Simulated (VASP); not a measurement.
# YSi2Ir2: how cutoff and mesh change the relaxed cell

How far does the relaxed cell of YSi2Ir2 depend on cutoff and k mesh? The starting structure is a computed structure from the Materials Project. The first relaxation on each setting starts from this cell expanded by 3 % in volume.

Main program and level: VASP 6.6.1; Kohn-Sham DFT with plane waves and PAW; PBEsol.

**1. Starting point**

Symmetry: I4/mmm, No. 139, tetragonal system. The conventional cell has a = 4.068 Å, b = 4.068 Å, c = 9.926 Å, α = 90.00°, β = 90.00°, γ = 90.00°. Ir has 4 Si at 2.40 Å and 4 Ir at 2.88 Å and 4 Y at 3.21 Å nearest. Nearest to Y lie 10 Si at 3.12 to 3.75 Å and 8 Ir at 3.21 Å. Si has 4 Ir at 2.40 Å and 1 Si at 2.42 Å and 5 Y at 3.12 to 3.75 Å nearest. Farther neighbours are not listed.

Coordinates:

```cif
data_structure
_symmetry_space_group_name_H-M 'P 1'
_symmetry_Int_Tables_number 1
_cell_length_a 5.7363
_cell_length_b 5.7363
_cell_length_c 5.7363
_cell_angle_alpha 138.463
_cell_angle_beta 138.463
_cell_angle_gamma 60.195
_cell_volume 82.13
loop_
_atom_site_label
_atom_site_type_symbol
_atom_site_fract_x
_atom_site_fract_y
_atom_site_fract_z
_atom_site_occupancy
Ir1 Ir 0.25000 0.75000 0.50000 1
Ir2 Ir 0.75000 0.25000 0.50000 1
Y3 Y 0.00000 0.00000 0.00000 1
Si4 Si 0.37801 0.37801 0.00000 1
Si5 Si 0.62199 0.62199 0.00000 1
```

**2. Reference relaxation**

This run starts from the cell of an earlier relaxation, which isn't shown; the restart sets up the plane waves anew.

Input file INCAR:

```
SYSTEM = YSi2Ir2
PREC = Accurate
ENCUT = 450
EDIFF = 1E-06
NELM = 100
ISMEAR = 1
SIGMA = 0.15
LREAL = .FALSE.
ALGO = Normal
GGA = PS
NBANDS = 24
LASPH = .TRUE.
LORBIT = 11
LWAVE = .FALSE.
LCHARG = .FALSE.
KPAR = 8
IBRION = 2
NSW = 50
ISIF = 3
EDIFFG = -0.006
```

Input file POSCAR:

```
YSi2Ir2
1.0
   -2.0215608139      2.0215608139      4.9479929817
    2.0215608139     -2.0215608139      4.9479929817
    2.0215608139      2.0215608139     -4.9479929817
Ir Y Si
2 1 2
Direct
    0.2500000000      0.7500000000      0.5000000000
    0.7500000000      0.2500000000      0.5000000000
    0.0000000000      0.0000000000      0.0000000000
    0.3788220292      0.3788220292      0.0000000000
    0.6211779708      0.6211779708      0.0000000000
```

Input file KPOINTS:

```
Automatic mesh
0
Gamma
10 10 10
0 0 0
```

PAW data sets: Ir, Y_sv and Si (PBE family, release 64).

Launch:

```sh
> mpirun -np 8 vasp_std
```

Log:

```text
[banner, memory and clock lines left out]
running    8 mpi-ranks, on    1 nodes
 distrk:  each k-point on    1 cores,    8 groups
 distr:  one band on    1 cores,    1 groups

 POSCAR found type information on POSCAR IrY Si
 POSCAR found :  3 types and       5 ions
|                                                                             |
|           W    W    AA    RRRRR   N    N  II  N    N   GGGG   !!!           |
|           W    W   A  A   R    R  NN   N  II  NN   N  G    G  !!!           |
|           W    W  A    A  R    R  N N  N  II  N N  N  G       !!!           |
|           W WW W  AAAAAA  RRRRR   N  N N  II  N  N N  G  GGG   !            |
|           WW  WW  A    A  R   R   N   NN  II  N   NN  G    G                |
|           W    W  A    A  R    R  N    N  II  N    N   GGGG   !!!           |
|                                                                             |
|     For optimal performance we recommend to set                             |
|       NCORE = 2 up to number-of-cores-per-socket                            |
|     NCORE specifies how many cores store one orbital (NPAR=cpu/NCORE).      |
|     This setting can greatly improve the performance of VASP for DFT.       |
|     The default, NCORE=1 might be grossly inefficient on modern             |
|     multi-core architectures or massively parallel machines. Do your        |
|     Unfortunately you need to use the default for GW and RPA                |
|     calculations (for HF NCORE is supported but not extensively tested      |
|     yet).                                                                   |
|                                                                             |

|                                                                             |
|               ----> ADVICE to this user running VASP <----                  |
|                                                                             |
|     You enforced a specific xc type in the INCAR file but a different       |
|     [... a line on the potential file left out ...]
|     I HOPE YOU KNOW WHAT YOU ARE DOING!                                     |
|                                                                             |

 LDA part: xc-table for (Slater+PW92), standard interpolation
 POSCAR, INCAR and KPOINTS ok, starting setup
 FFT: planning ... GRIDC
 FFT: planning ... GRID_SOFT
 FFT: planning ... GRID
 WAVECAR not read
 entering main loop
       N       E                     dE             d eps       ncg     rms          rms(c)
DAV:   1     0.238124905161E+03    0.23812E+03   -0.15389E+04  4896   0.131E+03
DAV:   2    -0.262891746020E+02   -0.26441E+03   -0.25285E+03  4912   0.369E+02
DAV:   3    -0.453202743540E+02   -0.19031E+02   -0.18660E+02  7104   0.829E+01
DAV:   4    -0.460276680495E+02   -0.70739E+00   -0.70586E+00  7664   0.173E+01
DAV:   5    -0.460414813635E+02   -0.13813E-01   -0.13809E-01  7016   0.193E+00    0.383E+01
DAV:   6    -0.440426544257E+02    0.19988E+01   -0.86029E+00  8040   0.244E+01    0.194E+01
DAV:   7    -0.437249880499E+02    0.31767E+00   -0.22527E+00  7872   0.104E+01    0.125E+01
DAV:   8    -0.436370114865E+02    0.87977E-01   -0.61441E-01  7704   0.683E+00    0.258E+00
DAV:   9    -0.436262785372E+02    0.10733E-01   -0.66522E-02  6480   0.172E+00    0.523E-01
DAV:  10    -0.436260511406E+02    0.22740E-03   -0.63719E-03  7280   0.642E-01    0.181E-01
DAV:  11    -0.436260038891E+02    0.47252E-04   -0.52084E-04  7464   0.170E-01    0.989E-02
DAV:  12    -0.436260025114E+02    0.13777E-05   -0.49391E-05  6976   0.594E-02    0.187E-02
DAV:  13    -0.436260017560E+02    0.75544E-06   -0.58725E-06  6656   0.172E-02
   1 F= -.43626002E+02 E0= -.43625135E+02  d E =-.436260E+02
 curvature:   0.00 expect dE= 0.000E+00 dE for cont linesearch  0.000E+00
 trial: gam= 0.00000 g(F)=  0.133E-06 g(S)=  0.723E-09 ort = 0.000E+00 (trialstep = 0.100E+01)
 search vector abs. value=  0.134E-06
 reached required accuracy - stopping structural energy minimisation
```

The job ended after 17 s (8 MPI ranks of Intel Xeon 6975P-C (Granite Rapids), shared host; peak memory 3.1 GiB; 2.2 min of CPU time).

Lines that name or quote the potential files are left out of all logs, and their timing lines are given in words.

Parts of OUTCAR (step 2):

```text
ion  position               nearest neighbor table
   1  0.250  0.750  0.500-   4 2.39   5 2.39   4 2.39   5 2.39   2 2.86   2 2.86   2 2.86   2 2.86
                             3 3.19   3 3.19   3 3.19   3 3.19
   2  0.750  0.250  0.500-   4 2.39   5 2.39   4 2.39   5 2.39   1 2.86   1 2.86   1 2.86   1 2.86
                             3 3.19   3 3.19   3 3.19   3 3.19
   3  0.000  0.000  0.000-   5 3.10   4 3.10   5 3.10   4 3.10   5 3.10   4 3.10   4 3.10   5 3.10
                             1 3.19   2 3.19   2 3.19   1 3.19   2 3.19   1 3.19   1 3.19   2 3.19
   4  0.379  0.379  0.000-   1 2.39   2 2.39   1 2.39   2 2.39   5 2.40   3 3.10   3 3.10   3 3.10
                             3 3.10   3 3.75
   5  0.621  0.621  0.000-   1 2.39   2 2.39   1 2.39   2 2.39   4 2.40   3 3.10   3 3.10   3 3.10
                             3 3.10   3 3.75

  LATTYP: Found a body centered tetragonal cell.
 ALAT       =     4.0431216278
 C/A-ratio  =     2.4476102562

 Subroutine GETGRP returns: Found 16 space group operations
 (whereof 16 operations were pure point group operations)

The static configuration has the point symmetry D_4h.

 Found    102 irreducible k-points:

   k-points           NKPTS =    102   k-points in BZ     NKDIM =    102   number of bands    NBANDS=     24

   dimension x,y,z NGX =    40 NGY =   40 NGZ =   40
   dimension x,y,z NGXF=    80 NGYF=   80 NGZF=   80

   ENCUT  =  450.0 eV  33.07 Ry    5.75 a.u.   9.88  9.88  9.88*2*pi/ulx,y,z

   NELECT =      37.0000    total number of electrons

 k-points in reciprocal lattice and weights: Automatic mesh
   0.00000000  0.00000000  0.00000000       0.001
   0.10000000  0.00000000 -0.00000000       0.008
   0.20000000  0.00000000 -0.00000000       0.008
   0.30000000  0.00000000 -0.00000000       0.008
   0.40000000 -0.00000000  0.00000000       0.008
   0.50000000  0.00000000  0.00000000       0.004
   0.10000000  0.10000000 -0.00000000       0.008
   0.20000000  0.10000000  0.00000000       0.016
   0.30000000  0.10000000 -0.00000000       0.016
[...]
-0.40000000 -0.40000000  0.40000000       0.002
   0.50000000  0.50000000  0.50000000       0.001

 average (electrostatic) potential at core
       1 -50.0608       2 -50.0608       3 -31.8911       4 -80.8062       5 -80.8062

 E-fermi :   8.3726

 k-point     1 :       0.0000    0.0000    0.0000
  band No.  band energies     occupation
    ...
     15       6.2248      2.00000
     16       7.2333      2.00000
     17       7.2333      2.00000
     18       7.2868      2.00000
     19       7.7057      2.00000
     20       9.0909     -0.00000
     21      10.6915     -0.00000
     22      10.6915     -0.00000
     23      11.0051     -0.00000
     24      12.0239      0.00000

 k-point     2 :       0.1000    0.0000   -0.0000
  band No.  band energies     occupation
    ...
     15       6.3003      2.00000
     16       7.0472      2.00000
     17       7.1569      2.00000
     18       7.1709      2.00000
     19       7.7311      2.00000
     20       9.1945     -0.00000
     21      10.0070     -0.00000
     22      10.4854     -0.00000
     23      11.8819      0.00000
     24      12.3038      0.00000

 k-point     3 :       0.2000    0.0000   -0.0000
  band No.  band energies     occupation
    ...
     15       6.4874      2.00000
     16       6.5958      2.00000
     17       6.7708      2.00000
     18       7.0210      2.00000
     19       7.8651      2.00002
     20       9.1009     -0.00000
     21       9.7911     -0.00000
     22      10.3787     -0.00000
     23      12.6555      0.00000
     24      13.0047      0.00000

  Total        0.0000949      0.0000949      0.0002385      0.0000000      0.0000000      0.0000000
  in kB        0.0018804      0.0018804      0.0047251      0.0000000      0.0000000      0.0000000
  external PRESSURE =       0.0028287 kB  Pullay stress =       0.0000000 kB

  energy-cutoff  :      450.00
  volume of cell :       80.88
      direct lattice vectors                 reciprocal lattice vectors
    -2.021560814  2.021560814  4.947992982     0.000000000  0.247333643  0.101051073
     2.021560814 -2.021560814  4.947992982     0.247333643  0.000000000  0.101051073
     2.021560814  2.021560814 -4.947992982     0.247333643  0.247333643  0.000000000

 POSITION                                       TOTAL-FORCE (eV/Angst)
 -----------------------------------------------------------------------------------
      2.02156      0.00000      2.47400        -0.000000     -0.000000      0.000000
      0.00000      2.02156      2.47400        -0.000000     -0.000000      0.000000
      0.00000      0.00000      0.00000        -0.000000     -0.000000      0.000000
      0.00000      0.00000      3.74882        -0.000000     -0.000000      0.001174
      0.00000      0.00000      6.14717         0.000000      0.000000     -0.001174
 -----------------------------------------------------------------------------------
    total drift:                                0.000000     -0.000000     -0.000000

  FREE ENERGIE OF THE ION-ELECTRON SYSTEM (eV)
  ---------------------------------------------------
  free  energy   TOTEN  =       -43.6260017560 eV

  energy  without entropy=      -43.6234015354  energy(sigma->0) =      -43.62513502

 reached required accuracy - stopping structural energy minimisation

 total charge
# of ion       s       p       d       f       tot
--------------------------------------------------
    1        0.673   0.740   7.217   0.000   8.630
    2        0.673   0.740   7.217   0.000   8.630
    3        2.170   6.369   1.014   0.049   9.602
    4        0.732   0.932   0.000   0.000   1.665
    5        0.732   0.932   0.000   0.000   1.665
--------------------------------------------------
tot          4.980   9.714  15.448   0.049  30.191

[... 3 further parts left out ...]
```

This run has no spin polarisation. Its electron count is odd, so without a moment it is a metal by construction. The PAW data sets were made with PBE, which is usual practice but a small mismatch for other functionals. The run keeps the 16 symmetry operations of its start, so it cannot find a distortion of lower symmetry.

The reference relaxation ends at 16.177 Å³ an atom.

**3. Relaxation with a cutoff of 250 eV**

Against step 2 the input has ENCUT = 250. This run starts from the cell of an earlier relaxation, which isn't shown; the restart sets up the plane waves anew.

INCAR: that of step 2 with these lines changed.

```diff
@@ -2,3 +2,3 @@
 PREC = Accurate
-ENCUT = 450
+ENCUT = 250
 EDIFF = 1E-06
```

Input file POSCAR:

```
YSi2Ir2
1.0
   -2.0201768311      2.0201768311      4.9456976496
    2.0201768311     -2.0201768311      4.9456976496
    2.0201768311      2.0201768311     -4.9456976496
Ir Y Si
2 1 2
Direct
    0.2500000000      0.7500000000      0.5000000000
    0.7500000000      0.2500000000      0.5000000000
    0.0000000000      0.0000000000      0.0000000000
    0.3788840346      0.3788840346      0.0000000000
    0.6211159654      0.6211159654      0.0000000000
```

KPOINTS is that of step 2.

Launch:

```sh
> mpirun -np 8 vasp_std
```

Log:

```text
[banner, memory and clock lines left out]
running    8 mpi-ranks, on    1 nodes
[...]
[... a notice as in an earlier step ...]

 [... a notice as in an earlier step ...]

 LDA part: xc-table for (Slater+PW92), standard interpolation
 POSCAR, INCAR and KPOINTS ok, starting setup
[...]
entering main loop
       N       E                     dE             d eps       ncg     rms          rms(c)
DAV:   1     0.142222574211E+03    0.14222E+03   -0.10809E+04  4896   0.822E+02
DAV:   2    -0.344236157762E+02   -0.17665E+03   -0.16964E+03  5136   0.290E+02
DAV:   3    -0.456075497635E+02   -0.11184E+02   -0.10952E+02  7168   0.591E+01
DAV:   4    -0.459835205470E+02   -0.37597E+00   -0.37545E+00  7232   0.117E+01
[...]
DAV:  11    -0.435951122616E+02    0.51753E-04   -0.56662E-04  7400   0.164E-01    0.104E-01
DAV:  12    -0.435951084398E+02    0.38218E-05   -0.60861E-05  6936   0.610E-02    0.191E-02
DAV:  13    -0.435951077534E+02    0.68641E-06   -0.61108E-06  6744   0.166E-02
   1 F= -.43595108E+02 E0= -.43594225E+02  d E =-.435951E+02
[...]
reached required accuracy - stopping structural energy minimisation
```

Run time: 9.2 s. Hardware: 8 MPI ranks; peak memory 1.8 GiB.

Parts of OUTCAR (step 3):

```text
  Total        0.0129928      0.0129928      0.0221942      0.0000000      0.0000000      0.0000000
  in kB        0.2578374      0.2578374      0.4404378      0.0000000      0.0000000      0.0000000
  external PRESSURE =       0.3187042 kB  Pullay stress =       0.0000000 kB

 POSITION                                       TOTAL-FORCE (eV/Angst)
 -----------------------------------------------------------------------------------
      2.02018      0.00000      2.47285         0.000000      0.000000     -0.000000
      0.00000      2.02018      2.47285         0.000000      0.000000     -0.000000
      0.00000      0.00000      0.00000         0.000000      0.000000     -0.000000
      0.00000      0.00000      3.74769        -0.000000     -0.000000      0.002727
      0.00000      0.00000      6.14370        -0.000000     -0.000000     -0.002727
 -----------------------------------------------------------------------------------
    total drift:                                0.000000      0.000000      0.000000

  FREE ENERGIE OF THE ION-ELECTRON SYSTEM (eV)
  ---------------------------------------------------
  free  energy   TOTEN  =       -43.5951077534 eV

  energy  without entropy=      -43.5924603323  energy(sigma->0) =      -43.59422528

[... 2 parts as in an earlier step ...]

[... 2 further parts left out ...]
[key lines of the parts left out:]
E-fermi :   8.4003
```

With a cutoff of 250 eV the cell ends at 16.147 Å³ an atom, -0.18 % from the reference.

**4. Relaxation with a 6×6×6 mesh**

Against step 2 the input has a 6×6×6 mesh. This run starts from the cell of an earlier relaxation, which isn't shown; the restart sets up the plane waves anew.

INCAR: that of step 3 with these lines changed.

```diff
@@ -2,3 +2,3 @@
 PREC = Accurate
-ENCUT = 250
+ENCUT = 450
 EDIFF = 1E-06
```

Input file POSCAR:

```
YSi2Ir2
1.0
   -2.0204626068      2.0204626068      4.9532961675
    2.0204626068     -2.0204626068      4.9532961675
    2.0204626068      2.0204626068     -4.9532961675
Ir Y Si
2 1 2
Direct
    0.2500000000      0.7500000000      0.5000000000
    0.7500000000      0.2500000000      0.5000000000
    0.0000000000      0.0000000000      0.0000000000
    0.3787568019      0.3787568019      0.0000000000
    0.6212431981      0.6212431981      0.0000000000
```

Input file KPOINTS:

```
Automatic mesh
0
Gamma
6 6 6
0 0 0
```

Launch:

```sh
> mpirun -np 8 vasp_std
```

Log:

```text
[... set-up lines as in an earlier step ...]
 entering main loop
       N       E                     dE             d eps       ncg     rms          rms(c)
DAV:   1     0.235735788797E+03    0.23574E+03   -0.15429E+04  1440   0.130E+03
DAV:   2    -0.260800838814E+02   -0.26182E+03   -0.25026E+03  1440   0.368E+02
DAV:   3    -0.452845232811E+02   -0.19204E+02   -0.18726E+02  2096   0.833E+01
DAV:   4    -0.460268211541E+02   -0.74230E+00   -0.74065E+00  2272   0.176E+01
[...]
DAV:  11    -0.436339299598E+02    0.50083E-04   -0.51477E-04  2152   0.164E-01    0.105E-01
DAV:  12    -0.436339288925E+02    0.10672E-05   -0.53548E-05  2056   0.601E-02    0.197E-02
DAV:  13    -0.436339281299E+02    0.76265E-06   -0.65674E-06  2024   0.183E-02
   1 F= -.43633928E+02 E0= -.43633845E+02  d E =-.436339E+02
[...]
reached required accuracy - stopping structural energy minimisation
```

Run time: 8.6 s. Hardware: 8 MPI ranks; peak memory 2.4 GiB.

From OUTCAR (step 4):

```text
  Total        0.0016998      0.0016998     -0.0053338      0.0000000     -0.0000000      0.0000000
  in kB        0.0336706      0.0336706     -0.1056555      0.0000000     -0.0000000      0.0000000
  external PRESSURE =      -0.0127714 kB  Pullay stress =       0.0000000 kB

 POSITION                                       TOTAL-FORCE (eV/Angst)
 -----------------------------------------------------------------------------------
      2.02046      0.00000      2.47665         0.000000      0.000000     -0.000000
      0.00000      2.02046      2.47665         0.000000      0.000000     -0.000000
      0.00000      0.00000      0.00000         0.000000      0.000000     -0.000000
      0.00000      0.00000      3.75219        -0.000000     -0.000000      0.000993
      0.00000      0.00000      6.15440        -0.000000     -0.000000     -0.000993
 -----------------------------------------------------------------------------------
    total drift:                                0.000000     -0.000000     -0.000000

  FREE ENERGIE OF THE ION-ELECTRON SYSTEM (eV)
  ---------------------------------------------------
  free  energy   TOTEN  =       -43.6339281299 eV

  energy  without entropy=      -43.6336776394  energy(sigma->0) =      -43.63384463

[... 1 part as in an earlier step ...]

[... 3 further parts left out ...]
[key lines of the parts left out:]
E-fermi :   8.3863
```

With a 6×6×6 mesh the cell ends at 16.177 Å³ an atom, +0.00 % from the reference.

(Part 1 of 2 ends here.)

[Lines on the potential files, build, host, timing and source positions are cut from VASP's logs without a mark.]

[Logs are printed without paths, hosts, clocks, repeated set-up lines and the standing remarks that a program may print on its own settings, such as how far it seeks lower states.]

[Hosts, paths, dates, database ids (printed as entryN), source tags and the programs' standing remarks are cut or masked in the printed files.]
